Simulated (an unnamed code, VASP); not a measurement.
**Cross-check of WSO between VASP and the unnamed code**

Wanted: the spread between two codes on one cell, functional and k mesh. Of the first pair: The structure shown is the start of the unnamed-code relaxation below; VASP solves that cell, so the two are compared at the walk's first step.

Main program and level: unnamed code; plane waves, with VASP 6.6.1 beside it; PBE.

## (1) The structure

The cell holds 3 atoms: 1 W, 1 S and 1 O. Cell: a = 2.860 Å, b = 2.860 Å, c = 29.470 Å, α = 90.0°, β = 90.0°, γ = 60.0°. As first built, before any earlier steps moved the atoms or strained the cell (in the runner's words): the S of the upper face replaced by O in a single layer of WS2. Vacuum lies along c. The height across the vacuum is the one that the program set for its solve, not the one typed.

Coordinates:

```cif
data_structure
_symmetry_space_group_name_H-M 'P 1'
_symmetry_Int_Tables_number 1
_cell_length_a 2.8600
_cell_length_b 2.8600
_cell_length_c 29.4700
_cell_angle_alpha 90.000
_cell_angle_beta 90.000
_cell_angle_gamma 60.000
_cell_volume 208.76
loop_
_atom_site_label
_atom_site_type_symbol
_atom_site_fract_x
_atom_site_fract_y
_atom_site_fract_z
_atom_site_occupancy
W1 W 0.33333 0.33333 0.32400 1
S2 S 0.00000 0.00000 0.27647 1
O3 O 0.00000 0.00000 0.37267 1
```

## (2) the unnamed code: relaxation, PBE

The unnamed code runs on its default PAW (the set named soft_2) files.

The two programs are compared at the cell with which this relaxation starts, whose forces are those of its first step.

Contents of input.yaml:

```yaml
crystal:
  lattice:
    - [2.86002742, 0.0, 0.0]
    - [1.43001371, 2.47685641, 0.0]
    - [0.0, 0.0, 19.130357]
  atoms:
    - { symbol: W, position: [0.33333333, 0.33333333, 0.49911008] }
    - { symbol: S, position: [0.0, 0.0, 0.4259033] }
    - { symbol: O, position: [0.0, 0.0, 0.5740967] }
  periodic: [true, true, false]
kpoints:
  mp_grid: { grid: [9, 9, 1] }
scf:
  occupations: { method: fermi_dirac, width: 0.05 }
hamiltonian:
  xc: pbe
  pseudopotentials: { kind: paw }
output:
  forces: true
  stress: true
relax:
  f_tol: 0.02
  max_steps: 50
  cell: {}
```

Started as:

```console
$ dft run input.yaml --threads 4 --pin off --max-ram 8192MiB --backend cpu --events-out ev --progress --plain --runs-dir out
```

Numbers of over 12 decimals in the logs are rounded to 6 here.

What it wrote:

```text
Warning: crystal.periodic: the lattice vector that does not repeat stood 0.000° off the slab's normal, 19.130 Å along it as the deck builds it. The run solves the slab on a vector along the normal, 29.470 Å long, with every atom where it was (on the deck's vector they left 16.30 Å outside them, and the widest stretch free of ions among them is 1.43 Å). A fractional position that the run reports is one of the run's ce [...]
crystal.periodic: the lattice vector that does not repeat stood 0.000° off the slab's normal, 19.130 Å along it as the deck builds it. The run solves the slab on a vector along the normal, 29.470 Å long, with every atom where it was (on the deck's vector they left 16.30 Å outside them, and the widest stretch free of ions among them is 1.43 Å). A fractional position that the run reports is one of the run's cell, which [...]
Engine: dft, aarch64-unknown-linux-gnu
Pseudopotentials: kind: paw
Pseudopotential: W, paw, valence charge 14, recommended cutoff 420 eV (normal), W.paw
Pseudopotential: S, paw, valence charge 6, recommended cutoff 420 eV (normal), S.paw
Pseudopotential: O, paw, valence charge 6, recommended cutoff 420 eV (normal), O.paw
Functional definition: PBE
  parameter kappa = 0.804
  parameter beta = 0.066725
  exchange = pbe_x(kappa = kappa, mu = beta*pi^2/3)
  correlation = pbe_c(beta = beta)
Crystal: 3 atoms, lattice volume = 208.762 Å³
Basis set: ecut = 420 eV, 4083 PW (Γ), exchange–correlation on 40×40×400 points (8 copies of the dense FFT grid, shifted against one another)
Bands: 17, of which v1, the nominal top of the filled ones, is band 13 counted from 1 (12 counted from 0)
Symmetry: 6 space group operations
Space group: P3m1 (ITA 156), of the structure as read, at distance tolerance 5.9e-5 Å
k-points: 12 of 81 (time reversal used)
Non-local potential: W, projectors of the file, l = 0: 3, l = 1: 2, l = 2: 2, l = 3: 1
Non-local potential: S, projectors of the file, l = 0: 2, l = 1: 2, l = 2: 2
Non-local potential: O, projectors of the file, l = 0: 2, l = 1: 2, l = 2: 1
PAW form: soft (Blöchl's): semilocal exchange-correlation on the pseudo side does not see the compensation charge
PAW one-centre angular grid: W, 590 points (default); XC on 64 Gauss nodes
PAW one-centre angular grid: S, 110 points (default); XC on 64 Gauss nodes
PAW one-centre angular grid: O, 110 points (default); XC on 64 Gauss nodes
Initial density: superposition of atomic densities (neutral atoms: chi_scale 0, normalization atom), corrected by the library's trained network
Initial wavefunctions: pseudopotential atomic-orbital guess
Functional: x = pbe(κ = 0.804, μ = 0.219515), c = pbe(β = 0.066725)
SCF iter   1: F=—  HF=-11853.947299 eV  |F-HF|=—  |Δ(HF+E_count)|=         —  Δρ=1.30e-2  dr2=1.71e0  ethr=1.77e-3  ⟨swp⟩=15.5  Hψ=2230  notcnv=0
[...]
SCF iter   9: F=—  HF=-11855.677022 eV  |F-HF|=—  |Δ(HF+E_count)|=   1.56e-8  Δρ=2.81e-7  dr2=1.33e-10  ethr=6.68e-12  ⟨swp⟩=2.8  Hψ=368  notcnv=0
SCF iter  10: F=-11855.677022 eV  HF=-11855.677022 eV  |F-HF|=1.46e-11  |Δ(HF+E_count)|=  9.00e-10  Δρ=2.47e-8  dr2=1.30e-12  ethr=1.00e-12  ⟨swp⟩=10.0  Hψ=1742  notcnv=0
SCF 5 converged in 10 iterations: F = -11855.677022 eV  dr2 = 1.30e-12
relax step   5: F+E_penalty+E_count = -11855.67702192 eV  Δ(F+E_penalty+E_count) = -1.484e-2 eV  max|allowed force component| = 3.181e-3 eV/Å  Δτ_max = 0.0000 Å  P = +0.291 N/m  Ω = 229.984 Å³  fix = [c, alpha, beta]  reactions: c +0.000 N/m  stress off target by 2.91e-1 N/m on what of the cell is left free  SCF on the basis re-selected at this cell (its energy is not comparable with the rows above)  (10 SCF iters)
[...]
relax step   6: F+E_penalty+E_count = -11855.67701647 eV  Δ(F+E_penalty+E_count) = +5.443e-6 eV  max|allowed force component| = 1.249e-2 eV/Å  Δτ_max = 0.0013 Å  P = +0.070 N/m  Ω = 230.413 Å³  energy of the carried Pulay correction = -1.577e-4 eV  fix = [c, alpha, beta]  reactions: c +0.000 N/m  (6 SCF iters, dr2 threshold 1.28e-7 eV, accepted)
[...]
relax step   7: F+E_penalty+E_count = -11855.67698303 eV  Δ(F+E_penalty+E_count) = +3.345e-5 eV  max|allowed force component| = 6.759e-3 eV/Å  Δτ_max = 0.0004 Å  P = -0.013 N/m  Ω = 230.527 Å³  energy of the carried Pulay correction = -2.000e-4 eV  fix = [c, alpha, beta]  reactions: c -0.000 N/m  (6 SCF iters, dr2 threshold 7.38e-9 eV, accepted)
[...]
relax step   8: F+E_penalty+E_count = -11855.67723294 eV  Δ(F+E_penalty+E_count) = -2.499e-4 eV  max|allowed force component| = 6.759e-3 eV/Å  Δτ_max = 0.0000 Å  P = -0.011 N/m  Ω = 230.527 Å³  fix = [c, alpha, beta]  reactions: c -0.000 N/m  stress off target by 1.08e-2 N/m on what of the cell is left free  SCF on the basis re-selected at this cell (its energy is not comparable with the rows above)  (8 SCF iters)
basis re-selected at this cell: Δ(F+E_penalty+E_count) = -2.499e-4 eV, ΔP = +0.002 N/m vs the last step (what re-selecting the basis moved, of the pressure what is left beyond the Pulay correction that the steps carried, after the strain that the cell walked since its last selection, with what the two solves' SCF thresholds leave and, on support functions, any second-order correction that the steps lacked; it is no m [...]
SCF converged after 8 iterations
Free energy (F): -11855.677233 eV
Harris-Foulkes:  -11855.677233 eV  (|F-HF|=1.13e-10)
Internal energy: -11855.677233 eV  (E = F + TS)
E sigma→0 (E₀):  -11855.677233 eV
Entropy (-TS):   -0.000000 eV (-0.000 meV/atom)
Fermi energy:    -4.855365 eV
--- Per-component energies (eV) ---
  E_band       = -655.997845
  E_kinetic    = 732.618123
  E_local      = -49182.642888  (includes V_loc(G=0)·N_el)
  E_nonlocal   = 76.055435
  E_hartree    = 24151.804974
  E_xc         = -438.070389
  E_vxc        = -420.683546  (∫ρ·V_xc dr)
  E_paw        = -9320.189963  (= ΣΔE_a)
  E_vpaw       = -164.957257  (= ΣTr[D̂ρ^β])
  E_aug_tail   = 0.002362  (compensation charges beyond the density's cutoff)
  E_ewald      = 22124.745114
  E_smearing   = -0.000000  (= −TS)
  E_closure    = -0.000000  (closes the sum)
  Σ components = -11855.677233   (vs F -11855.677233, Δ=0.00e0)
--- Forces (eV/Å), atoms counted from 1 ---
  atom   1  W      0.00000000    -0.00000000    -0.00588319
  atom   2  S      0.00000000     0.00000000     0.00675967
  atom   3  O      0.00000000    -0.00000000    -0.00087559
  max |Σ_I F_I| component: 8.92e-7 eV/Å
--- 2D stress c σ (N/m, compression-positive) ---
       -0.010839       0.000000       0.000000
        0.000000      -0.010839      -0.000000
        0.000000      -0.000000      -0.000000
  P = ½ c Tr σ = -0.0108 N/m
--- Relaxed structure (6 steps of the walk, 6 accepted, 2 SCFs on fresh bases) ---
  F+E_penalty+E_count = -11855.67723294 eV   max|allowed force component| = 6.759e-3 eV/Å   (the final SCF, on the basis selected at the relaxed cell)
  cell:  # Å, volume = 230.5266 Å³
    - [3.005421, 0, 0]
    - [1.502710, 2.602771, 0]
    - [0, 0, 29.469985]
  atoms:
    - { symbol: W, position: [0.333333, 0.333333, 0.329690] }
    - { symbol: S, position: [-6.600027731091843e-17, -6.167905696957429e-17, 0.274208] }
    - { symbol: O, position: [-6.821430769376537e-17, -6.167905696957429e-17, 0.369246] }
```

Wall time 9.8 s (4 threads of Arm Neoverse V2, shared host); peak memory 0.48 GiB.

In the SCF lines HF is the Harris–Foulkes energy and dr2 the Hartree energy of the density residual, in eV; the loop may stop once dr2 is under the threshold and the program's other checks hold. Hψ counts applications of the Hamiltonian.

## (3) VASP: single point, PBE, start cell, pair 1

The same cell, functional, mesh and smearing now go to VASP, with its own data sets.

Lines of VASP's logs that name or quote its potential files are left out.

Contents of INCAR:

```
SYSTEM = WSO
PREC = Accurate
ENCUT = 520
EDIFF = 1E-06
NELM = 120
ISMEAR = -1
SIGMA = 0.05
LREAL = .FALSE.
ALGO = Normal
GGA = PE
NBANDS = 15
LASPH = .TRUE.
LORBIT = 11
LWAVE = .FALSE.
LCHARG = .FALSE.
ISIF = 2
LDIPOL = .TRUE.
IDIPOL = 3
DIPOL = 0.5 0.5 0.324
LVHAR = .TRUE.
GGA_COMPAT = .FALSE.
EFERMI = MIDGAP
NELMDL = -8
KPAR = 2
```

Contents of POSCAR:

```
WSO
1.0
    2.8600270000      0.0000000000      0.0000000000
    1.4300140000      2.4768560000      0.0000000000
    0.0000000000      0.0000000000     29.4699850000
W S O
1 1 1
Direct
    0.3333333826      0.3333334679      0.3239958894
    0.0000000493      0.0000001346      0.2764739107
    0.0000000493      0.0000001346      0.3726732470
```

Contents of KPOINTS:

```
Automatic mesh
0
Gamma
9 9 1
0 0 0
```

PAW data sets: W, S and O (PBE family, release 64).

Started as:

```console
$ mpirun -np 2 vasp_std
```

What it wrote:

```text
[banner, memory and clock lines left out]
running    2 mpi-ranks, on    1 nodes
 distrk:  each k-point on    1 cores,    2 groups
 distr:  one band on    1 cores,    1 groups

 POSCAR found type information on POSCAR W S O
 POSCAR found :  3 types and       3 ions
 LDA part: xc-table for (Slater+PW92), standard interpolation
 POSCAR, INCAR and KPOINTS ok, starting setup
 FFT: planning ... GRIDC
 FFT: planning ... GRID_SOFT
 FFT: planning ... GRID
 WAVECAR not read
 entering main loop
       N       E                     dE             d eps       ncg     rms          rms(c)
DAV:   1     0.167795543277E+03    0.16780E+03   -0.63203E+03   360   0.876E+02
DAV:   2    -0.622401207334E+01   -0.17402E+03   -0.15748E+03   636   0.194E+02
DAV:   3    -0.264803129917E+02   -0.20256E+02   -0.20035E+02   514   0.869E+01
DAV:   4    -0.268237917483E+02   -0.34348E+00   -0.34106E+00   486   0.135E+01
DAV:   5    -0.268304494544E+02   -0.66577E-02   -0.66556E-02   507   0.168E+00
DAV:   6    -0.268306760301E+02   -0.22658E-03   -0.22655E-03   493   0.311E-01
DAV:   7    -0.268306864629E+02   -0.10433E-04   -0.10432E-04   514   0.615E-02
DAV:   8    -0.268306870355E+02   -0.57259E-06   -0.57255E-06   473   0.136E-02    0.391E+01
DAV:   9    -0.249001051168E+02    0.19306E+01   -0.89695E+00   473   0.334E+01    0.178E+01
DAV:  10    -0.259348190461E+02   -0.10347E+01   -0.13787E+01   564   0.330E+01    0.134E+01
DAV:  11    -0.240251471618E+02    0.19097E+01   -0.27944E+00   556   0.204E+01    0.163E+00
DAV:  12    -0.240800133108E+02   -0.54866E-01   -0.11553E+00   465   0.808E+00    0.189E+00
DAV:  13    -0.240609674289E+02    0.19046E-01   -0.61607E-02   508   0.194E+00    0.110E+00
DAV:  14    -0.240490877815E+02    0.11880E-01   -0.25708E-02   465   0.151E+00    0.509E-01
[...]
DAV:  22    -0.240472087189E+02   -0.12354E-04   -0.14898E-06   432   0.951E-03    0.118E-02
DAV:  23    -0.240472307560E+02   -0.22037E-04   -0.75800E-06   437   0.157E-02    0.459E-03
DAV:  24    -0.240472352562E+02   -0.45002E-05   -0.93663E-07   413   0.988E-03    0.256E-03
DAV:  25    -0.240472398597E+02   -0.46035E-05   -0.80076E-07   390   0.641E-03    0.561E-03
DAV:  26    -0.240472457619E+02   -0.59022E-05   -0.54702E-07   349   0.435E-03    0.101E-03
DAV:  27    -0.240472478366E+02   -0.20747E-05   -0.23712E-07   376   0.348E-03    0.150E-03
DAV:  28    -0.240472493448E+02   -0.15082E-05   -0.40009E-08   383   0.163E-03    0.655E-04
DAV:  29    -0.240472502626E+02   -0.91786E-06   -0.32579E-08   355   0.976E-04
   1 F= -.24047250E+02 E0= -.24047250E+02  d E =-.316565E-09
```

(Part 1 of 2 ends here.)

[Lines on the potential files, build, host, timing and source positions are cut from VASP's logs without a mark.]

[Logs are printed without paths, hosts, clocks, repeated set-up lines and the standing remarks that a program may print on its own settings, such as how far it seeks lower states.]

[Hosts, paths, dates, database ids (printed as entryN), source tags and the programs' standing remarks are cut or masked in the printed files.]

[VASP runs that did not converge can be left out without a line of their own.]
